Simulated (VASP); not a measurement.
# What goes wrong when SrNbO3 is relaxed with a bad input, part 2 of 2

Some relaxations of SrNbO3 get a fault in the input on purpose. Which of them show, and how? The starting structure is a computed structure from the Materials Project. The first relaxation on each setting starts from this cell expanded by 3 % in volume.

VASP 6.6.1.

Results so far: reference 12.97 Å³ an atom; low precision and a small cutoff 12.12 Å³ an atom; the cell held fixed (ISIF = 2) 13.89 Å³ an atom.

## (5) Relaxation with a smearing far too wide

Level of this step: PBEsol; plane waves and PAW (Nb_sv, Sr_sv, O) (VASP).

A slip made on purpose: a smearing far too wide. Against step 2 the input has ISMEAR = 0 and SIGMA = 2 (also changed: NELM).

File INCAR:

```
SYSTEM = SrNbO3
PREC = Accurate
ENCUT = 520
EDIFF = 1E-06
NELM = 60
ISMEAR = 0
SIGMA = 2
LREAL = .FALSE.
ALGO = Normal
GGA = PS
NBANDS = 26
LASPH = .TRUE.
LORBIT = 11
LWAVE = .FALSE.
LCHARG = .FALSE.
KPAR = 8
IBRION = 2
NSW = 50
ISIF = 3
EDIFFG = -0.006
```

File POSCAR:

```
SrNbO3
1.0
    4.1099863354      0.0000000000      0.0000000000
    0.0000000000      4.1099863354      0.0000000000
    0.0000000000      0.0000000000      4.1099863354
Nb Sr O
1 1 3
Direct
    0.0000000000      0.0000000000      0.0000000000
    0.5000000000      0.5000000000      0.5000000000
    0.5000000000      0.0000000000      0.0000000000
    0.0000000000      0.0000000000      0.5000000000
    0.0000000000      0.5000000000      0.0000000000
```

File KPOINTS:

```
Automatic mesh
0
Gamma
8 8 8
0 0 0
```

Potentials, in the order of the species: Nb_sv, Sr_sv and O (PBE family, release 64).

Launch:

```sh
> mpirun -np 8 vasp_std
```

Output:

```text
[... set-up lines as in an earlier step ...]
 entering main loop
       N       E                     dE             d eps       ncg     rms          rms(c)
DAV:   1     0.354914470933E+03    0.35491E+03   -0.22646E+04  1820   0.155E+03
DAV:   2    -0.237297716710E+02   -0.37864E+03   -0.36993E+03  2314   0.481E+02
DAV:   3    -0.495123312446E+02   -0.25783E+02   -0.25525E+02  2904   0.112E+02
DAV:   4    -0.505745902635E+02   -0.10623E+01   -0.10395E+01  2942   0.191E+01
[...]
DAV:  16    -0.440609406912E+02   -0.16540E-05   -0.17287E-05  1464   0.285E-03    0.202E-03
DAV:  17    -0.440609417618E+02   -0.10706E-05   -0.10559E-05  1362   0.268E-03    0.172E-03
DAV:  18    -0.440609423577E+02   -0.59593E-06   -0.64678E-06  1362   0.246E-03
 -----------------------------------------------------------------------------
|                                                                             |
|           W    W    AA    RRRRR   N    N  II  N    N   GGGG   !!!           |
|           W    W   A  A   R    R  NN   N  II  NN   N  G    G  !!!           |
[...]
|     a few unoccupied bands to accelerate the convergence of                 |
|     molecular-dynamics runs (even for insulators or semiconductors),        |
|     since the presence of unoccupied bands improves wavefunction            |
|     prediction and helps to suppress 'band-crossings'.                      |
|                                                                             |
 -----------------------------------------------------------------------------

   1 F= -.44060942E+02 E0= -.43017824E+02  d E =-.440609E+02
[...]
|     Your highest band is occupied at some k-points! Unless you are          |
[... from here on, the cycles between the ionic steps are left out ...]
   2 F= -.44057579E+02 E0= -.43131944E+02  d E =0.336316E-02
[...]
|     Your highest band is occupied at some k-points! Unless you are          |
   3 F= -.44154106E+02 E0= -.43175662E+02  d E =-.931638E-01
   4 F= -.44154101E+02 E0= -.43176821E+02  d E =-.931582E-01
   5 F= -.44154105E+02 E0= -.43175594E+02  d E =-.422462E-05
 trial-energy change:   -0.000004  1 .order   -0.000016   -0.000047    0.000015
 step:   0.4308(harm=  0.6792)  dis= 0.00000  next Energy=   -44.154110 (dE=-0.988E-05)
 reached required accuracy - stopping structural energy minimisation
```

Wall time 18 s (8 MPI ranks of Intel Xeon 6975P-C (Granite Rapids), shared host); peak memory 2 GiB.

Parts of OUTCAR (step 5):

```text
  Total       -0.0139331     -0.0139331     -0.0139331      0.0000000     -0.0000000      0.0000000
  in kB       -0.3385819     -0.3385819     -0.3385819      0.0000000     -0.0000000      0.0000000
  external PRESSURE =      -0.3385819 kB  Pullay stress =       0.0000000 kB

 POSITION                                       TOTAL-FORCE (eV/Angst)
 -----------------------------------------------------------------------------------
      4.03985      4.03985      4.03985        -0.000000      0.000000      0.000000
      2.01992      2.01992      2.01992         0.000000     -0.000000      0.000000
      2.01992      4.03985      4.03985         0.000000      0.000000      0.000000
      4.03985      0.00000      2.01992         0.000000     -0.000000      0.000000
      4.03985      2.01992      4.03985         0.000000      0.000000      0.000000
 -----------------------------------------------------------------------------------
    total drift:                                0.000000     -0.000000     -0.000000

  FREE ENERGIE OF THE ION-ELECTRON SYSTEM (eV)
  ---------------------------------------------------
  free  energy   TOTEN  =       -44.1541047673 eV

  energy  without entropy=      -42.1970842167  energy(sigma->0) =      -43.17559449

[... 2 parts as in an earlier step ...]

[... 2 further parts left out ...]
[key lines of the parts left out:]
E-fermi :   6.9644
```

With a smearing far too wide the cell ends at 13.186 Å³ an atom, +1.67 % from the reference.

## (6) Relaxation with a cutoff far too low

A slip made on purpose: a cutoff far too low. Against step 2 the input has PREC = Normal and ENCUT = 220 (also changed: NELM).

Changes to INCAR since step 5:

```diff
@@ -1,8 +1,8 @@
 SYSTEM = SrNbO3
-PREC = Accurate
-ENCUT = 520
+PREC = Normal
+ENCUT = 220
 EDIFF = 1E-06
 NELM = 60
-ISMEAR = 0
-SIGMA = 2
+ISMEAR = 1
+SIGMA = 0.15
 LREAL = .FALSE.
```

POSCAR is that of step 5.

KPOINTS is that of step 5.

Launch:

```sh
> mpirun -np 8 vasp_std
```

Output:

```text
[... set-up lines as in an earlier step ...]
 entering main loop
       N       E                     dE             d eps       ncg     rms          rms(c)
DAV:   1     0.180221605531E+03    0.18022E+03   -0.14255E+04  1870   0.825E+02
DAV:   2    -0.359353352116E+02   -0.21616E+03   -0.21266E+03  2252   0.291E+02
DAV:   3    -0.476464671323E+02   -0.11711E+02   -0.11586E+02  3056   0.643E+01
DAV:   4    -0.479875509435E+02   -0.34108E+00   -0.33890E+00  2732   0.855E+00
[...]
DAV:  13    -0.442558240895E+02   -0.59138E-05   -0.15726E-05  2678   0.224E-02    0.717E-03
DAV:  14    -0.442558229990E+02    0.10905E-05   -0.61516E-06  2276   0.134E-02    0.312E-03
DAV:  15    -0.442558228318E+02    0.16724E-06   -0.32448E-07  1306   0.424E-03
   1 F= -.44255823E+02 E0= -.44255795E+02  d E =-.442558E+02
[... from here on, the cycles between the ionic steps are left out ...]
   2 F= 0.63075060E+03 E0= 0.63075078E+03  d E =0.675006E+03
   3 F= -.47423160E+02 E0= -.47422996E+02  d E =-.316734E+01
   4 F= -.49326066E+02 E0= -.49325810E+02  d E =-.507024E+01
   5 F= -.52221357E+02 E0= -.52220069E+02  d E =-.796553E+01
   6 F= -.52231164E+02 E0= -.52229972E+02  d E =-.797534E+01
   7 F= -.52231166E+02 E0= -.52229974E+02  d E =-.214766E-05
   8 F= -.52231173E+02 E0= -.52229981E+02  d E =-.952253E-05
   9 F= -.52231173E+02 E0= -.52229981E+02  d E =0.449882E-07
  10 F= -.52231173E+02 E0= -.52229981E+02  d E =-.791160E-07
  11 F= -.52231173E+02 E0= -.52229981E+02  d E =-.196708E-06
  12 F= -.52231174E+02 E0= -.52229981E+02  d E =-.362817E-06
  13 F= -.52231174E+02 E0= -.52229982E+02  d E =-.681119E-06
  14 F= -.52231175E+02 E0= -.52229982E+02  d E =-.130235E-05
  15 F= -.52231176E+02 E0= -.52229983E+02  d E =-.253117E-05
  16 F= -.52231178E+02 E0= -.52229986E+02  d E =-.495436E-05
  17 F= -.52231183E+02 E0= -.52229990E+02  d E =-.965156E-05
  18 F= -.52231192E+02 E0= -.52229998E+02  d E =-.185943E-04
  19 F= -.52231207E+02 E0= -.52230013E+02  d E =-.340094E-04
  20 F= -.52231231E+02 E0= -.52230035E+02  d E =-.576883E-04
  21 F= -.52231247E+02 E0= -.52230047E+02  d E =-.738397E-04
[...]
reached required accuracy - stopping structural energy minimisation
```

The job ended after 16 s (8 MPI ranks; peak memory 1.1 GiB).

Parts of OUTCAR (step 6):

```text
  Total        0.0118663      0.0118663      0.0118663     -0.0000000     -0.0000000      0.0000000
  in kB        0.3676925      0.3676925      0.3676925     -0.0000000     -0.0000000      0.0000000
  external PRESSURE =       0.3676925 kB  Pullay stress =       0.0000000 kB

 POSITION                                       TOTAL-FORCE (eV/Angst)
 -----------------------------------------------------------------------------------
     -0.00000      3.72546      0.00000         0.000000     -0.000000      0.000000
      1.86273      1.86273      1.86273        -0.000000      0.000000      0.000000
      1.86273      3.72546     -0.00000         0.000000     -0.000000      0.000000
     -0.00000      0.00000      1.86273         0.000000      0.000000      0.000000
     -0.00000      1.86273      0.00000        -0.000000     -0.000000      0.000000
 -----------------------------------------------------------------------------------
    total drift:                                0.000000      0.000000      0.000000

  FREE ENERGIE OF THE ION-ELECTRON SYSTEM (eV)
  ---------------------------------------------------
  free  energy   TOTEN  =       -52.2312470496 eV

  energy  without entropy=      -52.2276457296  energy(sigma->0) =      -52.23004661

[... 2 parts as in an earlier step ...]

[... 2 further parts left out ...]
[key lines of the parts left out:]
E-fermi :  10.8335
```

Logs of long relaxations may skip ionic steps without a mark.

With a cutoff far too low the cell ends at 10.341 Å³ an atom, -20.27 % from the reference.

## (7) Comparison

| run | volume (Å³/atom) | change (%) | pressure left (GPa) | core minutes |
| --- | --- | --- | --- | --- |
| reference | 12.97 | - | 0.07 | 3.17 |
| low precision and a small cutoff | 12.122 | -6.53 | -0.02 | 1.07 |
| the cell held fixed (ISIF = 2) | 13.885 | 7.06 | -11.03 | 0.667 |
| a smearing far too wide | 13.186 | 1.67 | -0.03 | 2.45 |
| a cutoff far too low | 10.341 | -20.27 | 0.04 | 2.11 |

Core minutes are wall time times ranks, summed over the relaxations behind a row (those for a bulk modulus apart), on shared hosts.

## (8) Results

```yaml
volume_of_the_reference: 12.97 Å³/atom
volume_against_the_reference_low_precision_and_a_small_cutoff: -6.53 %
volume_against_the_reference_the_cell_held_fixed: +7.06 %
volume_against_the_reference_a_smearing_far_too_wide: +1.67 %
volume_against_the_reference_a_cutoff_far_too_low: -20.27 %
```

**Reading.** Finished, but with signs in the output that stand out against the reference: low precision and a small cutoff, with the volume changed by -6.5 % (signs: a warning on the charge density, -34.4 GPa at the first ionic step (of the first relaxations, not shown; reference: -11.0 GPa) and an energy that rises by up to 1.3 eV an atom on the way); the cell held fixed (ISIF = 2), with the volume kept at the input's, +7.1 % from the reference (signs: a stress of up to 11.0 GPa); a smearing far too wide, with the volume changed by +1.7 % (signs: a warning that the highest band is occupied and a large entropy term in the energy); a cutoff far too low, with the volume changed by -20.3 % (signs: -122.8 GPa at the first ionic step (of the first relaxations, not shown; reference: -11.0 GPa) and an energy that rises by up to 135.0 eV an atom on the way). The reference was restarted once and the runs with a slip weren't, so their cells may not have settled fully. Further runs on this material are not shown.

[Lines on the potential files, build, host, timing and source positions are cut from VASP's logs without a mark.]

[Logs are printed without paths, hosts, clocks, repeated set-up lines and the standing remarks that a program may print on its own settings, such as how far it seeks lower states.]

[Hosts, paths, dates, database ids (printed as entryN), source tags and the programs' standing remarks are cut or masked in the printed files.]
